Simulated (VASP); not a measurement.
# Ti2Te2P in VASP: single point with PBE+D3(BJ)

Aim: the single point of Ti2Te2P with PBE+D3(BJ).

Program: VASP 6.6.1. These are calculated values, not measurements. Logs are shortened: lines on timing, memory, paths and dates and some standing lists are left out, and cuts for length are marked.

## Step 1: The cell of the first run

The cell holds a slab with vacuum, 10 atoms: a = 3.586 Å, b = 3.586 Å, c = 30.096 Å, α = 90.00°, β = 90.00°, γ = 120.00°.

## Step 2: Single point, PBE+D3(BJ) (layers slid over each other)

File INCAR:

```
  PREC = Accurate
  ENCUT = 400
  EDIFF = 1E-6
  ISMEAR = 0
  SIGMA = 0.1
  LREAL = F
  LASPH = T
  NELM = 120
  ALGO = Normal
  ISIF = 2
  LWAVE = F
  LCHARG = T
  LDIPOL = T
  IDIPOL = 3
  DIPOL = 0.5 0.5 0.421
  GGA = PE
  IVDW = 12
  LELF = T
  LVHAR = T
  LVACPOTAV = T
  NBANDS = 52
  GGA_COMPAT = F
  NELMDL = -8
```

File KPOINTS:

```
regular mesh
0
Gamma
  9 9 1
```

File POSCAR:

```
Ti2Te2P
1.0
    3.5856003913      0.0000000000      0.0000000000
   -1.7928001957      3.1052210267      0.0000000000
    0.0000000000      0.0000000000     30.0956655714
Te Ti P
4 4 2
Direct
    0.0000000000      0.0000000000      0.1495231926
    0.3333333333      0.6666666667      0.3587836514
    0.5000000000      1.3333333333      0.4827217644
    0.1666666667      0.6666666667      0.6919822232
    0.3333333333      0.6666666667      0.2105844261
    0.0000000000      0.0000000000      0.2977224180
    0.1666666667      0.6666666667      0.5437829979
    0.5000000000      1.3333333333      0.6309209898
    0.6666666667      0.3333333333      0.2541534220
   -0.1666666667      1.0000000000      0.5873519938
```

Potentials or basis: VASP PAW PBE potentials, release 64 (Te, Ti_sv, P).

The run is started by

```
cat potpaw_PBE.64/Te/POTCAR potpaw_PBE.64/Ti_sv/POTCAR potpaw_PBE.64/P/POTCAR > POTCAR
mpirun -np 1 vasp_std > vasp.out
```

OUTCAR:

```text
PREC = Accurate
   ENCUT = 400
   EDIFF = 1E-6
   ISMEAR = 0
   LREAL = F
   LASPH = T
   NELM = 120
   ISIF = 2
   GGA = PE
   IVDW = 12
   NELMDL = -8
 IVDW          = 12

 ion  position               nearest neighbor table
   1  0.000  0.000  0.150-   5 2.77   5 2.77   5 2.77
   2  0.333  0.667  0.359-   6 2.77   6 2.77   6 2.77
   3  0.500  0.333  0.483-   7 2.77   7 2.77   7 2.77
   4  0.167  0.667  0.692-   8 2.77   8 2.77   8 2.77
   5  0.333  0.667  0.211-   9 2.45   9 2.45   9 2.45   1 2.77   1 2.77   1 2.77
   6  0.000  0.000  0.298-   9 2.45   9 2.45   9 2.45   2 2.77   2 2.77   2 2.77
   7  0.167  0.667  0.544-  10 2.45  10 2.45  10 2.45   3 2.77   3 2.77   3 2.77
   8  0.500  0.333  0.631-  10 2.45  10 2.45  10 2.45   4 2.77   4 2.77   4 2.77
   9  0.667  0.333  0.254-   5 2.45   5 2.45   5 2.45   6 2.45   6 2.45   6 2.45
  10  0.833  0.000  0.587-   7 2.45   7 2.45   7 2.45   8 2.45   8 2.45   8 2.45

  LATTYP: Found a hexagonal cell.
 ALAT       =     3.5856003913
 C/A-ratio  =     8.3934801113

  Lattice vectors:

 A1 = (   3.5856003913,   0.0000000000,   0.0000000000)
 A2 = (  -1.7928001957,   3.1052210267,   0.0000000000)
 A3 = (   0.0000000000,   0.0000000000,  30.0956655714)

Analysis of symmetry for initial positions (statically):
=====================================================================
 Subroutine PRICEL returns:
 Original cell was already a primitive cell.

 Routine SETGRP: Setting up the symmetry group for a
 hexagonal supercell.

 Subroutine GETGRP returns: Found  1 space group operations
 (whereof  1 operations were pure point group operations)
 out of a pool of 24 trial point group operations.

The static configuration has the point symmetry C_1 .

Analysis of symmetry for dynamics (positions and initial velocities):
=====================================================================
 Subroutine PRICEL returns:
 Original cell was already a primitive cell.

 Routine SETGRP: Setting up the symmetry group for a
 hexagonal supercell.

 Subroutine GETGRP returns: Found  1 space group operations
 (whereof  1 operations were pure point group operations)
 out of a pool of 24 trial point group operations.

The dynamic configuration has the point symmetry C_1 .

 Subroutine INISYM returns: Found  1 space group operations
 (whereof  1 operations are pure point group operations),
 and found     1 'primitive' translations

----------------------------------------------------------------------------------------

                                     Primitive cell

  volume of cell :     335.0876

  direct lattice vectors                    reciprocal lattice vectors
     3.585600391  0.000000000  0.000000000     0.278893321  0.161019134  0.000000000
    -1.792800196  3.105221027  0.000000000     0.000000000  0.322038268  0.000000000
     0.000000000  0.000000000 30.095665571     0.000000000  0.000000000  0.033227376

  length of vectors
     3.585600391  3.585600391 30.095665571     0.322038268  0.322038268  0.033227376

  position of ions in fractional coordinates (direct lattice)
     0.000000000  0.000000000  0.149523193
     0.333333333  0.666666667  0.358783651
     0.500000000  0.333333333  0.482721764
     0.166666667  0.666666667  0.691982223
     0.333333333  0.666666667  0.210584426
     0.000000000  0.000000000  0.297722418
     0.166666667  0.666666667  0.543782998
     0.500000000  0.333333333  0.630920990
     0.666666667  0.333333333  0.254153422
     0.833333333  0.000000000  0.587351994

  ion indices of the primitive-cell ions
   primitive index   ion index
                 1           1
                 2           2
                 3           3
                 4           4
                 5           5
                 6           6
                 7           7
                 8           8
                 9           9
                10          10

----------------------------------------------------------------------------------------

 KPOINTS: regular mesh

Automatic generation of k-mesh.
 Grid dimensions read from file:
 generate k-points for:    9    9    1

 Generating k-lattice:

  Cartesian coordinates                     Fractional coordinates (reciprocal lattice)
     0.030988147  0.017891015  0.000000000     0.111111111  0.000000000  0.000000000
     0.000000000  0.035782030  0.000000000     0.000000000  0.111111111  0.000000000
     0.000000000  0.000000000  0.033227376     0.000000000  0.000000000  1.000000000

  Length of vectors
     0.035782030  0.035782030  0.033227376

  Shift w.r.t. Gamma in fractional coordinates (k-lattice)
     0.000000000  0.000000000  0.000000000

 Subroutine IBZKPT returns following result:
 ===========================================

 Found     41 irreducible k-points:

 Following reciprocal coordinates:
            Coordinates               Weight
  0.000000  0.000000  0.000000      1.000000
  0.111111  0.000000  0.000000      2.000000
  0.000000  0.111111  0.000000      2.000000
 -0.111111  0.111111  0.000000      2.000000
  0.222222  0.000000  0.000000      2.000000
  0.000000  0.222222  0.000000      2.000000
[... 16 lines left out ...]
  0.333333  0.111111  0.000000      2.000000
 -0.111111  0.444444  0.000000      2.000000
 [... further k-points ...]
   k-points           NKPTS =     41   k-points in BZ     NKDIM =     41   number of bands    NBANDS=     52
   number of dos      NEDOS =    301   number of ions     NIONS =     10
   total plane-waves  NPLWV = 112896
   dimension x,y,z NGX =    24 NGY =   24 NGZ =  196
   dimension x,y,z NGXF=    48 NGYF=   48 NGZF=  392
   ions per type =               4   4   2
   NGX,Y,Z   is equivalent  to a cutoff of  11.13, 11.13, 10.83 a.u.
   NGXF,Y,Z  is equivalent  to a cutoff of  22.26, 22.26, 21.65 a.u.
 SYSTEM =  unknown system
   PREC   = accura    normal or accurate (medium, high low for compatibility)
   ISTART =      0    job   : 0-new  1-cont  2-samecut
   ICHARG =      2    charge: 1-file 2-atom 10-const
   ISPIN  =      1    spin polarized calculation?
   LNONCOLLINEAR =      F non collinear calculations
   LSORBIT =      F    spin-orbit coupling
   LASPH  =      T    aspherical Exc in radial PAW
   ENCUT  =  400.0 eV  29.40 Ry    5.42 a.u.   5.85  5.85 49.08*2*pi/ulx,y,z
   NELM   =    120;   NELMIN=  2; NELMDL= -8     # of ELM steps
   EDIFF  = 0.1E-05   stopping-criterion for ELM
   LREAL  =      F    real-space projection
[... 7 lines left out ...]
   TEBEG  =    0.0;   TEEND  =   0.0 temperature during run
   PSTRESS=    0.0 pullay stress
   NELECT =      82.0000    total number of electrons
   NUPDOWN=      -1.0000    fix difference up-down
   EMIN   =  10.00;   EMAX   =-10.00  energy-range for DOS
   EFERMI =   0.00;   METHOD = LEGACY
   ISMEAR =     0;   SIGMA  =   0.10  broadening in eV -4-tet -1-fermi 0-gaus
   EFERMI_NEDOS =   21; number of points for ismear=-14 and -15
   IALGO  =     38    algorithm
   IMIX   =      4    mixing-type and parameters
     AMIX     =   0.40;   BMIX     =  1.00
     AMIX_MAG =   1.60;   BMIX_MAG =  1.00
  volume/ion in A,a.u.               =      33.51       226.13
  Fermi-wavevector in a.u.,A,eV,Ry     =   1.023984  1.935050 14.266307  1.048544
  Thomas-Fermi vector in A             =   2.157747
   LORBIT       =      0    0 simple, 1 ext, 2 COOP (PROOUT), +10 PAW based schemes
   GGA     = PE    functional components
   LHFCALC =     F    Hartree Fock is set to
   AEXX    =    0.0000 exact exchange contribution
   IVDW    =    12    specifies the selected vdW correction
   LEPSILON=     F    determine dielectric tensor
   LRPA    =     F    only Hartree local field effects (RPA)
 non-spin polarized calculation
 Gauss-broadening in eV      SIGMA  =   0.10
  energy-cutoff  :      400.00
  volume of cell :      335.09
 maximum number of plane-waves:      6107
   NGX = 11   NGY = 11   NGZ = 99

 dipolmoment           0.000000      0.000000     -0.000027 electrons x Angstroem

 number of electron      82.0000016 magnetization

 dipolmoment           0.000000      0.000000      0.000083 electrons x Angstroem

 Free energy of the ion-electron system (eV)
  ---------------------------------------------------
  ext. energy  EPLUGINS =         0.00000000
  ---------------------------------------------------
  free energy    TOTEN  =       -63.80650097 eV

  energy without entropy =      -63.78285350  energy(sigma->0) =      -63.79467724

 E-fermi :   3.1945     XC(G=0):  -7.1191

 val. band max:        3.1774987428   @ k =  -0.3333   0.2222   0.0000
 cond. band min:       3.2405041188   @ k =  -0.3333   0.2222   0.0000
 fundamental gap:      0.0630053760
 Fermi energy:         3.1945135661

 k-point     1 :       0.0000    0.0000    0.0000
  band No.  band energies     occupation
      1     -53.8845      2.00000
      2     -53.8832      2.00000
      3     -53.8684      2.00000
      4     -53.8670      2.00000
      5     -30.2061      2.00000
      6     -30.2045      2.00000
[... 44 lines left out ...]
     51       5.3967      0.00000
     52       5.4008      0.00000

 k-point     2 :       0.1111    0.0000    0.0000
  band No.  band energies     occupation
      1     -53.8835      2.00000
      2     -53.8822      2.00000
      3     -53.8679      2.00000
      4     -53.8665      2.00000
      5     -30.2037      2.00000
      6     -30.2022      2.00000
[... 44 lines left out ...]
     51       5.3506      0.00000
     52       5.4430      0.00000
[... 1153 lines left out ...]
     51       5.2826      0.00000
     52       5.3439      0.00000

 k-point    24 :      -0.1111    0.4444    0.0000
  band No.  band energies     occupation
      1     -53.8765      2.00000
      2     -53.8752      2.00000
      3     -53.8649      2.00000
      4     -53.8635      2.00000
      5     -30.2304      2.00000
      6     -30.2292      2.00000
[... 44 lines left out ...]
     51       5.2837      0.00000
     52       5.3439      0.00000

 [... further k-points ...]

------------------------ aborting loop because EDIFF is reached ----------------------------------------

 Edisp (eV)   -4.82082

 E8    (eV) :    -2.2168

  FORCE on cell =-STRESS in cart. coord.  units (eV):
  Direction    XX          YY          ZZ          XY          YZ          ZX
  --------------------------------------------------------------------------------------
  -------------------------------------------------------------------------------------
  Total      -0.61732    -0.61297    -1.02765    -0.02355    -0.06832     0.11450
  in kB      -2.95162    -2.93082    -4.91357    -0.11261    -0.32666     0.54748
  external pressure =       -3.60 kB  Pullay stress =        0.00 kB

 VOLUME and BASIS-vectors are now :
 -----------------------------------------------------------------------------
  energy-cutoff  :      400.00
  volume of cell :      335.09
      direct lattice vectors                 reciprocal lattice vectors
     3.585600391  0.000000000  0.000000000     0.278893321  0.161019134  0.000000000
    -1.792800196  3.105221027  0.000000000     0.000000000  0.322038268  0.000000000
     0.000000000  0.000000000 30.095665571     0.000000000  0.000000000  0.033227376

 POSITION                                       TOTAL-FORCE (eV/Angst)
 -----------------------------------------------------------------------------------
      0.00000      0.00000      4.50000         0.000272      0.000325     -0.044015
     -0.00000      2.07015     10.79783        -0.018966      0.010444      0.109321
      1.19520      1.03507     14.52783         0.016440     -0.011075     -0.113192
     -0.59760      2.07015     20.82567         0.000840     -0.000027      0.043084
     -0.00000      2.07015      6.33768        -0.000138      0.000169      0.057203
      0.00000      0.00000      8.96015        -0.005648      0.004101      0.037567
     -0.59760      2.07015     16.36551         0.007511     -0.003643     -0.031404
      1.19520      1.03507     18.98799         0.000581     -0.000197     -0.056248
      1.79280      1.03507      7.64892         0.000572     -0.000642     -0.002869
      2.98800      0.00000     17.67675        -0.001464      0.000545      0.000552
 -----------------------------------------------------------------------------------
    total drift:                                0.000417      0.000105     -0.000723

  FREE ENERGIE OF THE ION-ELECTRON SYSTEM (eV)
  ---------------------------------------------------
  free  energy   TOTEN  =       -68.6273206612 eV

  energy  without entropy=      -68.6036731850  energy(sigma->0) =      -68.61549692

 vacuum level on the upper side and lower side of the slab         8.114         8.113
```

Run time: 42 min. Hardware: 1 thread of Intel Xeon 8259CL, shared host; peak memory 0.58 GiB.

What came out:

```yaml
Free_energy: -68.6273 eV
Largest_force: 0.115 eV/Å
Band_gap_on_the_k_mesh: zero (bands 41 and 42 overlap by 1.37 eV)
Dispersion_energy_per_atom: -0.482 eV
```

Forces on the atoms (eV/Å):
```
Te   0.000  0.000 -0.044
Te  -0.019  0.010  0.109
Te   0.016 -0.011 -0.113
Te   0.001  0.000  0.043
Ti   0.000  0.000  0.057
Ti  -0.006  0.004  0.038
Ti   0.008 -0.004 -0.031
Ti   0.001  0.000 -0.056
P    0.001 -0.001 -0.003
P   -0.001  0.001  0.001
```

Caveat: the cell differs from its parent crystal (layers slid over each other); spin-orbit coupling is left out, which moves the levels of the heavy elements.

The gap in the log of VASP goes by the Fermi energy; the results here count the filled bands.